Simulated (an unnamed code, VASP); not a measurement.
# WS2 in two plane-wave programs, part 2 of 2

One calculation is typed for both programs; each brings its own data sets. How far apart do they land? Of the first pair: The structure shown is the start of the unnamed-code relaxation below; VASP solves that cell, so the two are compared at the walk's first step.

VASP 6.6.1 and the unnamed code.

So far. Step 4 (Side by side): The forces differ by 5.8 meV/Å r.m.s., which is 4.5 % of the r.m.s. force of 0.129 eV/Å (both taken over all components).

## Step 5: unnamed code: relaxation, PBEsol

Level of this step: the unnamed code beside VASP: Kohn-Sham DFT, plane waves, PBEsol (unnamed code).

The two programs are compared at the cell with which this relaxation starts, whose forces are those of its first step. The cell compared in this pair holds 147.48 Å³, against 143.12 Å³ for the pair before.

The structure compared here is the start of the unnamed-code relaxation; VASP solves that cell, so the two are compared at the walk's first step.

File input.yaml:

```yaml
crystal:
  lattice:
    - [3.1614257196, 0.0, 0.0]
    - [-1.5807128598, 2.7378749854, 0.0]
    - [0.0, 0.0, 17.0387890782]
  atoms:
    - { symbol: W, position: [0.0, 0.0, 0.0] }
    - { symbol: S, position: [0.3333333333, 0.6666666667, 0.9075830683] }
    - { symbol: S, position: [0.3333333333, 0.6666666667, 0.0924169317] }
kpoints:
  mp_grid: { grid: [12, 12, 2] }
hamiltonian:
  xc: pbesol
  pseudopotentials: { kind: paw, paw: { folder: soft_1 }, xc_functional: pbe }
scf:
  occupations: { method: fixed }
output:
  forces: true
  stress: true
  eigenvalues: true
  write_density: true
  write_potential: true
  elf: true
  volumetric_format: npy
relax:
  adjacent_minimum: "off"
  f_tol: 0.001
  max_steps: 60
  cell: { stress_tol: 0.01, fix: [volume] }
```

Launch:

```console
dft run input.yaml --threads 4 --pin off --max-ram 10240MiB --backend cpu --events-out ev --progress --plain --runs-dir out
```

Numbers of over 12 decimals in the logs are rounded to 6 here.

Log:

```text
[...]
Crystal: 3 atoms, lattice volume = 147.481 Å³
Basis set: ecut = 420 eV, 2841 PW (Γ), exchange–correlation on 48×48×240 points (8 copies of the dense FFT grid, shifted against one another)
Bands: 17, of which v1, the nominal top of the filled ones, is band 13 counted from 1 (12 counted from 0)
Symmetry: 12 space group operations
[...]
--- Relaxed structure (4 steps of the walk, 4 accepted, 1 SCFs on fresh bases) ---
[...]
cell:  # Å, volume = 147.4807 Å³
    - [3.145892, -8.665638213760907e-19, -2.8885460712536292e-19]
    - [-1.572946, 2.724422, 1.444273035626816e-19]
    - [-1.5568079599397187e-18, 0, 17.207473]
  atoms:
    - { symbol: W, position: [0, -2.8783559898885975e-17, 0] }
    - { symbol: S, position: [0.333333, 0.666667, 0.908944] }
    - { symbol: S, position: [0.333333, 0.666667, 0.091056] }
[key lines of the parts left out:]
SCF converged after 7 iterations
Free energy (F): -12030.069986 eV
Fermi energy:    0.275805 eV
P = ⅓ Tr σ = -0.0010 GPa (-0.010 kbar)
```

Elapsed: 13 s, on 4 threads of Arm Neoverse V1, shared host; peak memory 0.46 GiB.

## Step 6: VASP: single point, PBEsol, start cell, pair 2

The same cell, functional and mesh now go to VASP, with its own data sets.

File INCAR:

```
SYSTEM = WS2
PREC = Accurate
ENCUT = 520
EDIFF = 1E-06
NELM = 120
ISMEAR = 0
SIGMA = 0.01
LREAL = .FALSE.
ALGO = Normal
GGA = PS
NBANDS = 15
LASPH = .TRUE.
LORBIT = 11
LWAVE = .FALSE.
LCHARG = .FALSE.
ISIF = 2
GGA_COMPAT = .FALSE.
EFERMI = MIDGAP
KPAR = 2
```

File POSCAR:

```
WS2
1.0
    3.1614260000      0.0000000000      0.0000000000
   -1.5807130000      2.7378750000      0.0000000000
    0.0000000000      0.0000000000     17.0387890000
W S
1 2
Direct
    0.0000000000      0.0000000000      0.0000000000
    0.3333333333      0.6666666667      0.9075830448
    0.3333333333      0.6666666667      0.0924169552
```

File KPOINTS:

```
Automatic mesh
0
Gamma
12 12 2
0 0 0
```

The projector-augmented-wave data sets are W and S (PBE family, release 64).

Launch:

```console
mpirun -np 2 vasp_std
```

Log:

```text
[banner, memory and clock lines left out]
running    2 mpi-ranks, on    1 nodes
[...]
[... a notice as in an earlier step ...]

 LDA part: xc-table for (Slater+PW92), standard interpolation
 POSCAR, INCAR and KPOINTS ok, starting setup
[...]
entering main loop
       N       E                     dE             d eps       ncg     rms          rms(c)
DAV:   1     0.115217169548E+03    0.11522E+03   -0.65959E+03  1140   0.915E+02
DAV:   2    -0.141694530011E+02   -0.12939E+03   -0.12003E+03  1716   0.192E+02
DAV:   3    -0.264461728962E+02   -0.12277E+02   -0.12010E+02  1653   0.651E+01
DAV:   4    -0.266733587311E+02   -0.22719E+00   -0.22672E+00  1429   0.106E+01
[...]
DAV:  19    -0.253009533240E+02   -0.78155E-05   -0.19871E-07  1207   0.223E-03    0.115E-03
DAV:  20    -0.253009634720E+02   -0.10148E-04   -0.94193E-07  1072   0.267E-03    0.706E-04
DAV:  21    -0.253009641425E+02   -0.67047E-06   -0.48748E-08  1221   0.862E-04
   1 F= -.25300964E+02 E0= -.25300964E+02  d E =0.000000E+00
```

From OUTCAR (step 6):

```text
  Total       -0.9704282     -0.9704280     -0.9659651      0.0000000     -0.0000000      0.0000000
  in kB      -10.5423789    -10.5423771    -10.4938938      0.0000000     -0.0000000      0.0000000
  external PRESSURE =     -10.5262166 kB  Pullay stress =       0.0000000 kB

 POSITION                                       TOTAL-FORCE (eV/Angst)
 -----------------------------------------------------------------------------------
      0.00000      0.00000      0.00000         0.000000      0.000000      0.000000
     -0.00000      1.82525     15.46412        -0.000000      0.000000      0.298652
     -0.00000      1.82525      1.57467        -0.000000     -0.000000     -0.298652
 -----------------------------------------------------------------------------------
    total drift:                                0.000000      0.000001     -0.000000

  FREE ENERGIE OF THE ION-ELECTRON SYSTEM (eV)
  ---------------------------------------------------
  free  energy   TOTEN  =       -25.3009641425 eV

  energy  without entropy=      -25.3009641425  energy(sigma->0) =      -25.30096414

[... 1 part as in an earlier step ...]

[... 2 further parts left out ...]
[key lines of the parts left out:]
E-fermi :  -0.6589
```

The run ends at a pressure of -1.05 GPa, with forces up to 0.30 eV/Å.

## Step 7: Side by side

What differs besides the data sets and the points named for the pairs above, as far as they apply: the data sets hold 26 valence electrons in the unnamed code (on its PAW soft_1 files) and 18 in VASP. Total energies have different zeros and are not compared.

Forces (eV/Å; atoms numbered as in POSCAR):

```csv
atom,"unnamed code x, y, z","VASP x, y, z"
W1,"0.000, 0.000, 0.000","0.000, 0.000, 0.000"
S2,"0.000, 0.000, 0.269","0.000, 0.000, 0.299"
S3,"0.000, 0.000, -0.269","0.000, 0.000, -0.299"
```

The forces differ by 14 meV/Å r.m.s., which is 9.8 % of the r.m.s. force of 0.141 eV/Å (both taken over all components).

## Step 8: What the set-up changes

Further runs change the set-up of one program: the unnamed code's method, potentials or start, or VASP's data sets, cutoff or form of LDA. The table gives that difference for each run.

```csv
run,r.m.s. force difference (meV/Å)
as above,14
VASP with the data sets W_sv and S and a cutoff of 400 eV,9.7
```

## Step 9: VASP: zone-centre phonons, PBEsol

Second derivatives magnify differences that forces hide, and they need a tight electronic threshold. The cell compared in this pair holds 145.30 Å³, against 147.48 Å³ for the pair before.

INCAR, as its differences from that of step 6:

```diff
@@ -2,4 +2,4 @@
 PREC = Accurate
-ENCUT = 520
-EDIFF = 1E-06
+ENCUT = 600
+EDIFF = 1E-08
 NELM = 120
@@ -16,2 +16,4 @@
 ISIF = 2
+IBRION = 8
+LEPSILON = .TRUE.
 GGA_COMPAT = .FALSE.
```

File POSCAR:

```
WS2
1.0
    3.1457748409      0.0000000000      0.0000000000
   -1.5728874204      2.7243209268      0.0000000000
    0.0000000000      0.0000000000     16.9544372557
W S
1 2
Direct
    0.0000000000      0.0000000000      0.0000000000
    0.3333333333      0.6666666667      0.9075830683
    0.3333333333      0.6666666667      0.0924169317
```

KPOINTS is that of step 6.

Launch:

```console
mpirun -np 2 vasp_std
```

Log:

```text
[... set-up lines as in an earlier step ...]
 entering main loop
       N       E                     dE             d eps       ncg     rms          rms(c)
DAV:   1     0.122528237357E+03    0.12253E+03   -0.71335E+03  1140   0.103E+03
DAV:   2    -0.131434527427E+02   -0.13567E+03   -0.12633E+03  1760   0.204E+02
DAV:   3    -0.263955108149E+02   -0.13252E+02   -0.12993E+02  1596   0.681E+01
DAV:   4    -0.266507652751E+02   -0.25525E+00   -0.25456E+00  1449   0.111E+01
[...]
DAV:  22    -0.253101345247E+02   -0.27233E-06   -0.77851E-09  1049   0.265E-04    0.962E-05
DAV:  23    -0.253101345710E+02   -0.46223E-07   -0.11133E-09  1186   0.115E-04    0.328E-05
DAV:  24    -0.253101345754E+02   -0.44379E-08   -0.17774E-10  1137   0.720E-05
   1 F= -.25310135E+02 E0= -.25310135E+02  d E =0.000000E+00
 Linear response reoptimize wavefunctions to high precision
DAV:   1    -0.253101345789E+02   -0.34988E-08   -0.81281E-11  1095   0.356E-05
DAV:   2    -0.253101345789E+02    0.86402E-11   -0.51127E-12  1193   0.147E-05
 Linear response G [H, r] |phi>, progress :
  Direction:   1
[...]
RMM:  12    -0.926058082684E-01    0.40275E-08    0.44426E-08  8211   0.416E-05    0.726E-07
 first order change of Fermi-energy   0.80025E-04
 force on displaced ion       2 direction 1 : -10.807   0.000  -0.000
 Born effective charge ion    2 direction 1 :   0.329   0.000  -0.000
 Linear response progress:
  Degree of freedom:   4/  4
       N       E                     dE             d eps       ncg     rms          rms(c)
RMM:   1    -0.157595911111E+00   -0.15760E+00    0.17945E-02  2655   0.217E+00
RMM:   2    -0.154050060940E+00    0.35459E-02   -0.32842E-03  1832   0.433E-01    0.365E-01
RMM:   3    -0.153951967236E+00    0.98094E-04   -0.42775E-04  1904   0.129E-01    0.265E-01
RMM:   4    -0.154089255884E+00   -0.13729E-03   -0.25440E-04  1935   0.768E-02    0.506E-02
[...]
RMM:  17    -0.154100165295E+00   -0.27123E-08   -0.18694E-07  2126   0.493E-05    0.404E-06
RMM:  18    -0.154100180500E+00   -0.15206E-07   -0.13363E-07  2185   0.476E-05    0.118E-06
RMM:  19    -0.154100188613E+00   -0.81120E-08   -0.75244E-08  2038   0.407E-05    0.101E-06
 first order change of Fermi-energy  -0.13962E+01
 force on displaced ion       2 direction 3 :  -0.000  -0.000 -18.894
 Born effective charge ion    2 direction 3 :  -0.000   0.000   0.041
 Born effective charges drift removed
 Linear response finished
```

OUTCAR, selected parts (step 9):

```text
  Total       -0.1390636     -0.1390636     -0.0746240     -0.0000000      0.0000000      0.0000000
  in kB       -1.5333981     -1.5333981     -0.8228489     -0.0000000      0.0000000      0.0000000
  external PRESSURE =      -1.2965484 kB  Pullay stress =       0.0000000 kB

 POSITION                                       TOTAL-FORCE (eV/Angst)
 -----------------------------------------------------------------------------------
      0.00000      0.00000      0.00000         0.000000      0.000000      0.000000
     -0.00000      1.81621     15.38756        -0.000000      0.000000      0.021258
     -0.00000      1.81621      1.56688         0.000000     -0.000000     -0.021258
 -----------------------------------------------------------------------------------
    total drift:                                0.000000     -0.000000     -0.000000

 MACROSCOPIC STATIC DIELECTRIC TENSOR (including local field effects in DFT)
 ------------------------------------------------------
           5.543581     0.000000     0.000000
           0.000000     5.543581    -0.000000
          -0.000000     0.000000     1.430850
 ------------------------------------------------------

 MACROSCOPIC STATIC DIELECTRIC TENSOR IONIC CONTRIBUTION
 ------------------------------------------------------
           0.024132     0.000000     0.000000
           0.000000     0.024132     0.000000
           0.000000     0.000000     0.000257
 ------------------------------------------------------

[... 1 part as in an earlier step ...]

[... 1 further part left out ...]
```

## Step 10: unnamed code: zone-centre phonons, PBEsol

The same cell, functional and mesh now go to the unnamed code, which takes its cutoff from its data sets.

The cell is taken from a series of runs on this material, whose earlier steps may have relaxed, scaled, displaced or heated it; both programs get it as it stands.

input.yaml, the sections that differ from step 5:

```yaml
crystal:
  lattice:
    - [3.1457748409, 0.0, 0.0]
    - [-1.5728874204, 2.7243209268, 0.0]
    - [0.0, 0.0, 16.9544372557]
  atoms:
    - { symbol: W, position: [0.0, 0.0, 0.0] }
    - { symbol: S, position: [0.3333333333, 0.6666666667, 0.9075830683] }
    - { symbol: S, position: [0.3333333333, 0.6666666667, 0.0924169317] }
output:
  eigenvalues: true
phonons:
  method: dfpt
  dielectric: true
  rigid_motions: translations
# kpoints, hamiltonian, scf: as in step 5
# relax: removed
```

Launch:

```console
dft run input.yaml --threads 4 --pin off --max-ram 10240MiB --backend cpu --events-out ev --progress --plain --runs-dir out
```

Log:

```text
[...]
Crystal: 3 atoms, lattice volume = 145.301 Å³
Basis set: ecut = 420 eV, 2841 PW (Γ), exchange–correlation on 48×48×240 points (8 copies of the dense FFT grid, shifted against one another)
Bands: 17, of which v1, the nominal top of the filled ones, is band 13 counted from 1 (12 counted from 0)
Symmetry: 12 space group operations
k-points: 86 of 288 (irreducible under 2 space group operations, time reversal used)
[...]
optical modes at Γ + LO–TO along q̂ = [1.0000, 0.0000, 0.0000]:
      ω (cm⁻¹)  modes    IR ((D/Å)²/amu)
[...]
optical modes at Γ + LO–TO along q̂ = [0.0000, 1.0000, 0.0000]:
      ω (cm⁻¹)  modes    IR ((D/Å)²/amu)
[...]
optical modes at Γ + LO–TO along q̂ = [0.0000, 0.0000, 1.0000]:
      ω (cm⁻¹)  modes    IR ((D/Å)²/amu)
        295.33      2             0.0000
        355.59      2             0.3946
        416.23      1             0.0000
        437.91      1             0.0036
[key lines of the parts left out:]
SCF converged after 10 iterations
Free energy (F): -12030.069981 eV
Fermi energy:    0.366104 eV
```

The job ended after 59 s (4 threads of Arm Neoverse V1, shared host; peak memory 1.1 GiB).

## Step 11: Side by side

What differs besides the data sets and the points named for the pairs above, as far as they apply: VASP's response is taken on the typed mesh, the unnamed code refines its own for the field response alone; the data sets hold 26 valence electrons in the unnamed code (on its PAW soft_1 files) and 18 in VASP; the cutoff is 420 eV in the unnamed code and 600 eV in VASP. Total energies have different zeros and are not compared.

Compared:

```csv
quantity,unnamed code,VASP,difference
ε∞ xx,5.57,5.54,+0.50 %
ε∞ yy,5.57,5.54,+0.50 %
ε∞ zz,1.43,1.43,-0.01 %
Born charge of W1 (mean of the diagonal) (e),-0.45,-0.47,+0.01
Born charge of S2 (mean of the diagonal) (e),0.23,0.23,-0.01
optical mode 1 to 2 (cm⁻¹),295.3,297.3,-0.66 %
optical mode 3 to 4 (cm⁻¹),355.6,357.8,-0.62 %
optical mode 5 (cm⁻¹),416.2,420.5,-1.03 %
optical mode 6 (cm⁻¹),437.9,440.1,-0.51 %
```

Modes are paired by rising frequency, not by their patterns, so a pair may set unlike modes beside each other; they are those without the splitting of longitudinal modes.

## Step 12: Summary of results

```yaml
r_m_s_force_difference_single_point_pbesol_start_cell_pair_1: 5.8 meV/Å
r_m_s_force_difference_single_point_pbesol_start_cell_pair_2: 14 meV/Å
r_m_s_difference_of_the_optical_zone_centre_modes_each_program_s_sorted_by_frequency_zone_centre_phonons_pbesol: 2.6 cm⁻¹
difference_in_optical_mode_5_zone_centre_phonons_pbesol: -1.0 %
```

What this shows: The r.m.s. force difference is 14 meV/Å (single point, PBEsol, start cell, pair 2), beyond the 12 meV/Å picked in this series as the mark of a large difference. The data sets hold unlike numbers of valence electrons (26 in the unnamed code and 18 in VASP), so part of the differences may come from the potentials. Single point, PBEsol, start cell, pair 2, VASP with the data sets W_sv and S and a cutoff of 400 eV: r.m.s. force difference goes from 14 to 9.7 meV/Å. Among the rows given in per cent, the largest difference of the zone-centre phonons, PBEsol pair is in optical mode 5, -1.0 %. 3 further pairs of this series are not shown here. How closely two codes agree says nothing of how well the functional describes the real material.

[Lines on the potential files, build, host, timing and source positions are cut from VASP's logs without a mark.]

[Logs are printed without paths, hosts, clocks, repeated set-up lines and the standing remarks that a program may print on its own settings, such as how far it seeks lower states.]

[Hosts, paths, dates, database ids (printed as entryN), source tags and the programs' standing remarks are cut or masked in the printed files.]

[VASP runs that did not converge can be left out without a line of their own.]
